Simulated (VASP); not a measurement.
# BaMg2Sb2 (P-3m1) in VASP: notebook

The runs below take BaMg2Sb2 through single point, with r2SCAN.

All numbers are computed with VASP 6.6.1; they aren't measurements. Logs are shortened: lines on timing, memory, paths and dates and some standing lists are left out, and cuts for length are marked.

## Step 1: The cell of the first run

The structure is trigonal, space group P-3m1 (No. 164). The conventional cell has a = 4.268 Å, b = 4.268 Å, c = 7.203 Å, α = 90.00°, β = 90.00°, γ = 120.00°. Within 4.1 Å of Ba (site symmetry -3m) lie 6 Sb at 3.09 Å and 6 Mg at 3.66 Å. Within 3.4 Å of Mg (site symmetry 3m) lie 4 Sb at 2.61 to 2.63 Å and 3 Mg at 3.04 Å. Within 3.4 Å of Sb (site symmetry 3m) lie 4 Mg at 2.61 to 2.63 Å and 3 Ba at 3.09 Å.

## Step 2: Single point, r2SCAN

POSCAR

```
BaMg2Sb2
1.0
    4.2677430167      0.0000000000      0.0000000000
   -2.1338715084      3.6959738693      0.0000000000
    0.0000000000      0.0000000000      7.2025997821
Ba Mg Sb
1 2 2
Direct
    0.0000000000      0.0000000000      0.0000000000
    0.3333333333      0.6666666667      0.6238621062
    0.6666666667      0.3333333333      0.3761378938
    0.3333333333      0.6666666667      0.2587267110
    0.6666666667      0.3333333333      0.7412732890
```

INCAR.step1

```
SYSTEM = BaMg2Sb2
PREC     = Accurate       ! precision mode
ENCUT    = 920            ! plane-wave cutoff, eV
ISMEAR   = 0              ! smearing method
SIGMA    = 0.02           ! smearing width, eV
LREAL    = .False.        ! projectors in reciprocal space
LASPH    = .True.         ! aspherical terms in the spheres
NELM     = 120            ! most SCF steps
NBANDS   = 38             ! bands
GGA      = PE             ! functional
ALGO     = Normal         ! electronic algorithm
EDIFF    = 1E-5           ! SCF threshold, eV
LWAVE    = .True.         ! write WAVECAR
LCHARG   = .False.        ! write CHGCAR
GGA_COMPAT= .False.
```

INCAR.step2

```
SYSTEM = BaMg2Sb2
PREC     = Accurate       ! precision mode
ENCUT    = 920            ! plane-wave cutoff, eV
EDIFF    = 1E-6           ! SCF threshold, eV
ISMEAR   = 0              ! smearing method
SIGMA    = 0.02           ! smearing width, eV
LREAL    = .False.        ! projectors in reciprocal space
LASPH    = .True.         ! aspherical terms in the spheres
NELM     = 120            ! most SCF steps
ALGO     = Normal         ! electronic algorithm
ISIF     = 2              ! what is computed and relaxed
LWAVE    = .False.        ! write WAVECAR
LCHARG   = .True.         ! write CHGCAR
METAGGA  = R2SCAN         ! meta-GGA
LMIXTAU  = .True.       
LELF     = .True.         ! ELF
LVHAR    = .True.       
NBANDS   = 38             ! bands
ISTART   = 1            
GGA_COMPAT= .False.
```

KPOINTS

```
regular mesh
0
Gamma
  6 6 4
  0 0 0
```

Potentials or basis: VASP PAW PBE potentials, release 64 (Ba_sv, Mg_sv, Sb_d_GW).

Launch:

```
$ cat potpaw_PBE.64/Ba_sv/POTCAR potpaw_PBE.64/Mg_sv/POTCAR potpaw_PBE.64/Sb_d_GW/POTCAR > POTCAR
$ cp INCAR.step1 INCAR
$ mpirun -np 1 vasp_std > vasp.out
$ cp INCAR.step2 INCAR
$ mpirun -np 1 vasp_std > vasp.out
```

OUTCAR:

```text
SYSTEM = BaMg2Sb2
   PREC = Accurate
   ENCUT = 920
   EDIFF = 1E-6
   ISMEAR = 0
   LREAL = .False.
   LASPH = .True.
   NELM = 120
   ISIF = 2
   METAGGA = R2SCAN
   ISTART = 1

 ion  position               nearest neighbor table
   1  0.000  0.000  0.000-   4 3.09   5 3.09   5 3.09   4 3.09   5 3.09   4 3.09
   2  0.333  0.667  0.624-   5 2.61   5 2.61   5 2.61   4 2.63
   3  0.667  0.333  0.376-   4 2.61   4 2.61   4 2.61   5 2.63
   4  0.333  0.667  0.259-   3 2.61   3 2.61   3 2.61   2 2.63   1 3.09   1 3.09   1 3.09
   5  0.667  0.333  0.741-   2 2.61   2 2.61   2 2.61   3 2.63   1 3.09   1 3.09   1 3.09

  LATTYP: Found a hexagonal cell.
 ALAT       =     4.2677430167
 C/A-ratio  =     1.6876835728

  Lattice vectors:

 A1 = (   4.2677430167,   0.0000000000,   0.0000000000)
 A2 = (  -2.1338715084,   3.6959738693,   0.0000000000)
 A3 = (   0.0000000000,   0.0000000000,   7.2025997821)

Analysis of symmetry for initial positions (statically):
=====================================================================
 Subroutine PRICEL returns:
 Original cell was already a primitive cell.

 Routine SETGRP: Setting up the symmetry group for a
 hexagonal supercell.

 Subroutine GETGRP returns: Found 12 space group operations
 (whereof 12 operations were pure point group operations)
 out of a pool of 24 trial point group operations.

The static configuration has the point symmetry D_3d.

Analysis of symmetry for dynamics (positions and initial velocities):
=====================================================================
 Subroutine PRICEL returns:
 Original cell was already a primitive cell.

 Routine SETGRP: Setting up the symmetry group for a
 hexagonal supercell.

 Subroutine GETGRP returns: Found 12 space group operations
 (whereof 12 operations were pure point group operations)
 out of a pool of 24 trial point group operations.

The dynamic configuration has the point symmetry D_3d.

 Subroutine INISYM returns: Found 12 space group operations
 (whereof 12 operations are pure point group operations),
 and found     1 'primitive' translations

----------------------------------------------------------------------------------------

                                     Primitive cell

  volume of cell :     113.6100

  direct lattice vectors                    reciprocal lattice vectors
     4.267743017  0.000000000  0.000000000     0.234315889  0.135282342  0.000000000
    -2.133871508  3.695973869  0.000000000     0.000000000  0.270564683  0.000000000
     0.000000000  0.000000000  7.202599782     0.000000000  0.000000000  0.138838757

  length of vectors
     4.267743017  4.267743017  7.202599782     0.270564683  0.270564683  0.138838757

  position of ions in fractional coordinates (direct lattice)
     0.000000000  0.000000000  0.000000000
     0.333333333  0.666666667  0.623862106
     0.666666667  0.333333333  0.376137894
     0.333333333  0.666666667  0.258726711
     0.666666667  0.333333333  0.741273289

  ion indices of the primitive-cell ions
   primitive index   ion index
                 1           1
                 2           2
                 3           3
                 4           4
                 5           5

----------------------------------------------------------------------------------------

 KPOINTS: regular mesh

Automatic generation of k-mesh.
 Grid dimensions read from file:
 generate k-points for:    6    6    4

 Generating k-lattice:

  Cartesian coordinates                     Fractional coordinates (reciprocal lattice)
     0.039052648  0.022547057  0.000000000     0.166666667  0.000000000  0.000000000
     0.000000000  0.045094114  0.000000000     0.000000000  0.166666667  0.000000000
     0.000000000  0.000000000  0.034709689     0.000000000  0.000000000  0.250000000

  Length of vectors
     0.045094114  0.045094114  0.034709689

  Shift w.r.t. Gamma in fractional coordinates (k-lattice)
     0.000000000  0.000000000  0.000000000

 Subroutine IBZKPT returns following result:
 ===========================================

 Found     24 irreducible k-points:

 Following reciprocal coordinates:
            Coordinates               Weight
  0.000000  0.000000  0.000000      1.000000
  0.166667 -0.000000  0.000000      6.000000
  0.333333  0.000000  0.000000      6.000000
  0.500000  0.000000  0.000000      3.000000
  0.166667  0.166667  0.000000      6.000000
  0.333333  0.166667  0.000000     12.000000
[... 16 lines left out ...]
  0.333333  0.166667  0.500000     12.000000
  0.333333  0.333333  0.500000      2.000000
   k-points           NKPTS =     24   k-points in BZ     NKDIM =     24   number of bands    NBANDS=     38
   number of dos      NEDOS =    301   number of ions     NIONS =      5
   total plane-waves  NPLWV = 127008
   dimension x,y,z NGX =    42 NGY =   42 NGZ =   72
   dimension x,y,z NGXF=    84 NGYF=   84 NGZF=  144
   ions per type =               1   2   2
   NGX,Y,Z   is equivalent  to a cutoff of  16.36, 16.36, 16.62 a.u.
   NGXF,Y,Z  is equivalent  to a cutoff of  32.72, 32.72, 33.24 a.u.
 SYSTEM =  BaMg2Sb2
   PREC   = accura    normal or accurate (medium, high low for compatibility)
   ISTART =      1    job   : 0-new  1-cont  2-samecut
   ICHARG =      0    charge: 1-file 2-atom 10-const
   ISPIN  =      1    spin polarized calculation?
   LNONCOLLINEAR =      F non collinear calculations
   LSORBIT =      F    spin-orbit coupling
   LASPH  =      T    aspherical Exc in radial PAW
   ENCUT  =  920.0 eV  67.62 Ry    8.22 a.u.  10.55 10.55 17.81*2*pi/ulx,y,z
   NELM   =    120;   NELMIN=  2; NELMDL=  0     # of ELM steps
   EDIFF  = 0.1E-05   stopping-criterion for ELM
   LREAL  =      F    real-space projection
   EDIFFG = 0.1E-04   stopping-criterion for IOM
   NSW    =      0    number of steps for IOM
   IBRION =     -1    ionic relax: 0-MD 1-quasi-New 2-CG
   NFREE  =      0    steps in history (QN), initial steepest desc. (CG)
   ISIF   =      2    stress and relaxation
   ISYM   =      2    0-nonsym 1-usesym 2-fastsym
   POTIM  = 0.5000    time-step for ionic-motion
   TEBEG  =    0.0;   TEEND  =   0.0 temperature during run
   PSTRESS=    0.0 pullay stress
   NELECT =      60.0000    total number of electrons
   NUPDOWN=      -1.0000    fix difference up-down
   EMIN   =  10.00;   EMAX   =-10.00  energy-range for DOS
   EFERMI =   0.00;   METHOD = LEGACY
   ISMEAR =     0;   SIGMA  =   0.02  broadening in eV -4-tet -1-fermi 0-gaus
   EFERMI_NEDOS =   21; number of points for ismear=-14 and -15
   IALGO  =     38    algorithm
   IMIX   =      4    mixing-type and parameters
     AMIX     =   0.40;   BMIX     =  1.00
     AMIX_MAG =   1.60;   BMIX_MAG =  1.00
  volume/ion in A,a.u.               =      22.72       153.34
  Fermi-wavevector in a.u.,A,eV,Ry     =   1.323284  2.500644 23.824902  1.751081
  Thomas-Fermi vector in A             =   2.452903
   LORBIT       =      0    0 simple, 1 ext, 2 COOP (PROOUT), +10 PAW based schemes
   METAGGA = R2SCAN    functional components
   LHFCALC =     F    Hartree Fock is set to
   AEXX    =    0.0000 exact exchange contribution
   IVDW    =     0    specifies the selected vdW correction
   LEPSILON=     F    determine dielectric tensor
   LRPA    =     F    only Hartree local field effects (RPA)
 non-spin polarized calculation
 Gauss-broadening in eV      SIGMA  =   0.02
  energy-cutoff  :      920.00
  volume of cell :      113.61
 maximum number of plane-waves:      7247
   NGX = 21   NGY = 21   NGZ = 35

 number of electron      59.9999996 magnetization

 Free energy of the ion-electron system (eV)
  ---------------------------------------------------
  ext. energy  EPLUGINS =         0.00000000
  ---------------------------------------------------
  free energy    TOTEN  =       -87.47867847 eV

  energy without entropy =      -87.47867847  energy(sigma->0) =      -87.47867847

 E-fermi :   5.3090     XC(G=0): -10.8765

 val. band max:        5.0089111636   @ k =   0.0000   0.0000   0.0000
 cond. band min:       5.6119526791   @ k =   0.5000   0.0000   0.0000
 fundamental gap:      0.6030415155
 Fermi energy:         5.3090082030

 k-point     1 :       0.0000    0.0000    0.0000
  band No.  band energies     occupation
      1     -73.4172      2.00000
      2     -73.4140      2.00000
      3     -38.5430      2.00000
      4     -38.5391      2.00000
      5     -38.5391      2.00000
      6     -38.5294      2.00000
[... 30 lines left out ...]
     37       9.3793      0.00000
     38       9.6820      0.00000

 k-point     2 :       0.1667   -0.0000    0.0000
  band No.  band energies     occupation
      1     -73.4170      2.00000
      2     -73.4142      2.00000
      3     -38.5433      2.00000
      4     -38.5405      2.00000
      5     -38.5395      2.00000
      6     -38.5283      2.00000
[... 30 lines left out ...]
     37       9.9093      0.00000
     38      10.8376      0.00000

 k-point     3 :       0.3333    0.0000    0.0000
  band No.  band energies     occupation
      1     -73.4165      2.00000
      2     -73.4146      2.00000
      3     -38.5440      2.00000
      4     -38.5428      2.00000
      5     -38.5403      2.00000
      6     -38.5269      2.00000
[... 30 lines left out ...]
     37      10.8488      0.00000
     38      11.9891      0.00000

 k-point     4 :       0.5000    0.0000    0.0000
  band No.  band energies     occupation
      1     -73.4161      2.00000
      2     -73.4150      2.00000
      3     -38.5443      2.00000
      4     -38.5437      2.00000
      5     -38.5407      2.00000
      6     -38.5263      2.00000
[... 30 lines left out ...]
     37      11.3155      0.00000
     38      11.5424      0.00000
[... 703 lines left out ...]
      4     -38.5422      2.00000
      5     -38.5403      2.00000
      6     -38.5271      2.00000
[... 30 lines left out ...]
     37      10.6934      0.00000
     38      11.5640      0.00000

 k-point    23 :       0.3333    0.1667    0.5000
  band No.  band energies     occupation
      1     -73.4161      2.00000
      2     -73.4150      2.00000
      3     -38.5441      2.00000
      4     -38.5436      2.00000
      5     -38.5411      2.00000
      6     -38.5260      2.00000
[... 30 lines left out ...]
     37      11.5402      0.00000
     38      11.6742      0.00000

 k-point    24 :       0.3333    0.3333    0.5000
  band No.  band energies     occupation
      1     -73.4155      2.00000
      2     -73.4155      2.00000
      3     -38.5440      2.00000
      4     -38.5440      2.00000
      5     -38.5417      2.00000
      6     -38.5250      2.00000
[... 30 lines left out ...]
     37      12.0011      0.00000
     38      12.1747      0.00000

------------------------ aborting loop because EDIFF is reached ----------------------------------------

  FORCE on cell =-STRESS in cart. coord.  units (eV):
  Direction    XX          YY          ZZ          XY          YZ          ZX
  --------------------------------------------------------------------------------------
  -------------------------------------------------------------------------------------
  Total       21.9296831     21.9296831     21.8430617     -0.0000000      0.0000000     -0.0000000
  in kB      309.2619584    309.2619584    308.0403855     -0.0000000      0.0000000     -0.0000000
  external PRESSURE =     308.8547675 kB  Pullay stress =       0.0000000 kB

 VOLUME and BASIS-vectors are now :
 -----------------------------------------------------------------------------
  energy-cutoff  :      920.00
  volume of cell :      113.61
      direct lattice vectors                 reciprocal lattice vectors
     4.267743017  0.000000000  0.000000000     0.234315889  0.135282342  0.000000000
    -2.133871508  3.695973869  0.000000000     0.000000000  0.270564683  0.000000000
     0.000000000  0.000000000  7.202599782     0.000000000  0.000000000  0.138838757

 POSITION                                       TOTAL-FORCE (eV/Angst)
 -----------------------------------------------------------------------------------
      0.00000      0.00000      0.00000        -0.000000      0.000000      0.000000
     -0.00000      2.46398      4.49343         0.000000     -0.000000      0.029895
      2.13387      1.23199      2.70917        -0.000000      0.000000     -0.029895
     -0.00000      2.46398      1.86350        -0.000000      0.000000      0.119248
      2.13387      1.23199      5.33909         0.000000      0.000000     -0.119248
 -----------------------------------------------------------------------------------
    total drift:                               -0.000000      0.000000      0.000000

  FREE ENERGIE OF THE ION-ELECTRON SYSTEM (eV)
  ---------------------------------------------------
  free  energy   TOTEN  =       -87.4786784658 eV

  energy  without entropy=      -87.4786784658  energy(sigma->0) =      -87.47867847
```

Run time: 22 min. Hardware: 1 thread of Intel Xeon Platinum 8259CL at 2.50GHz (Skylake/Cascade Lake), shared host; peak memory 0.56 GiB.

What came out:

| Property | Result |
| --- | --- |
| Free energy | -87.4787 eV |
| Pressure | 30.9 GPa |
| Largest force | 0.119 eV/Å |
| Band gap on the k mesh | 0.60 eV (least direct gap 1.19 eV) |

Forces in eV/Å, atoms in the order of the input:
```
Ba   0.000  0.000  0.000
Mg   0.000  0.000  0.030
Mg   0.000  0.000 -0.030
Sb   0.000  0.000  0.119
Sb   0.000  0.000 -0.119
```

Levels at points of the mesh, in eV from the valence-band top:
```csv
k point,band 28,band 29,band 30,band 31,band 32,band 33
"(0.00, 0.00, 0.00)",-0.06,-0.06,0.00,1.96,2.91,2.91
"(0.50, 0.00, 0.00)",-1.79,-1.75,-1.66,0.60,3.57,4.12
"(0.00, 0.00, 0.50)",-1.33,-0.74,-0.74,2.55,2.57,2.57
"(0.50, 0.00, 0.50)",-2.54,-0.62,-0.56,0.63,1.90,3.89
```

Caveat: the cell stands under pressure; semilocal functionals underestimate gaps, and a narrow one can read as zero; the PAW data sets were made with another functional, which shifts forces and pressure a little; spin-orbit coupling is left out, which moves the levels of the heavy elements.

## Step 3: Single point, r2SCAN

This run uses another cell than the first one, of 19.34 Å³/atom.

POSCAR

```
BaMg2Sb2
1.0
    4.0820139223      0.0000000000      0.0000000000
   -2.0410069612      3.5351277553      0.0000000000
    0.0000000000      0.0000000000      6.6995433723
Ba Mg Sb
1 2 2
Direct
    0.0000000000      0.0000000000      0.0000000000
    0.3333333333      0.6666666667      0.6269602280
    0.6666666667      0.3333333333      0.3730397720
    0.3333333333      0.6666666667      0.2535478853
    0.6666666667      0.3333333333      0.7464521147
```

INCAR.step1

```
ALGO = Normal ; EDIFF = 1E-5
ENCUT = 920 ; GGA = PE
GGA_COMPAT = F ; ISMEAR = 0
LASPH = T ; LCHARG = F
LREAL = F ; LWAVE = T
NBANDS = 38 ; NELM = 120
PREC = Accurate ; SIGMA = 0.02
```

INCAR.step2

```
ALGO = Normal ; EDIFF = 1E-6
ENCUT = 920 ; GGA_COMPAT = F
ISIF = 2 ; ISMEAR = 0
ISTART = 1 ; LASPH = T
LCHARG = F ; LMIXTAU = T
LREAL = F ; LWAVE = F
METAGGA = R2SCAN ; NBANDS = 38
NELM = 120 ; PREC = Accurate
SIGMA = 0.02
```

KPOINTS

```
k-points
0
Gamma
  6 6 4
```

Potentials or basis: VASP PAW PBE potentials, release 64 (Ba_sv, Mg_sv, Sb_d_GW).

Launch:

```
$ cat potpaw_PBE.64/Ba_sv/POTCAR potpaw_PBE.64/Mg_sv/POTCAR potpaw_PBE.64/Sb_d_GW/POTCAR > POTCAR
$ cp INCAR.step1 INCAR
$ mpirun -np 1 vasp_std > vasp.out
$ cp INCAR.step2 INCAR
$ mpirun -np 1 vasp_std > vasp.out
```

It took 13 min on 1 thread of Intel Xeon Platinum 8259CL at 2.50GHz (Skylake/Cascade Lake), shared host; peak memory 0.53 GiB.

It converged, with:

```
Free energy            : -82.7446 eV
Pressure               : 61.4 GPa
Largest force          : 0.200 eV/Å
Band gap on the k mesh : zero (bands 30 and 31 overlap by 0.01 eV)
```

Forces on the atoms (eV/Å):
```
Ba   0.000  0.000  0.000
Mg   0.000  0.000 -0.027
Mg   0.000  0.000  0.027
Sb   0.000  0.000  0.200
Sb   0.000  0.000 -0.200
```

Levels at points of the mesh, in eV from the Fermi level:
| k point | band 28 | band 29 | band 30 | band 31 | band 32 | band 33 |
| --- | --- | --- | --- | --- | --- | --- |
| (0.00, 0.00, 0.00) | -0.29 | -0.29 | 0.02 | 1.79 | 2.44 | 2.44 |
| (0.50, 0.00, 0.00) | -2.46 | -2.09 | -1.49 | 0.11 | 3.79 | 4.23 |
| (0.00, 0.00, 0.50) | -2.10 | -1.08 | -1.08 | 2.03 | 2.03 | 2.66 |
| (0.50, 0.00, 0.50) | -3.29 | -0.68 | -0.43 | 0.01 | 1.56 | 3.79 |

Caveat: the cell stands under pressure; semilocal functionals underestimate gaps, and a narrow one can read as zero; the PAW data sets were made with another functional, which shifts forces and pressure a little; spin-orbit coupling is left out, which moves the levels of the heavy elements.

(Part 1 of 2 ends here.)

The gap in the log of VASP goes by the Fermi energy; the results here count the filled bands.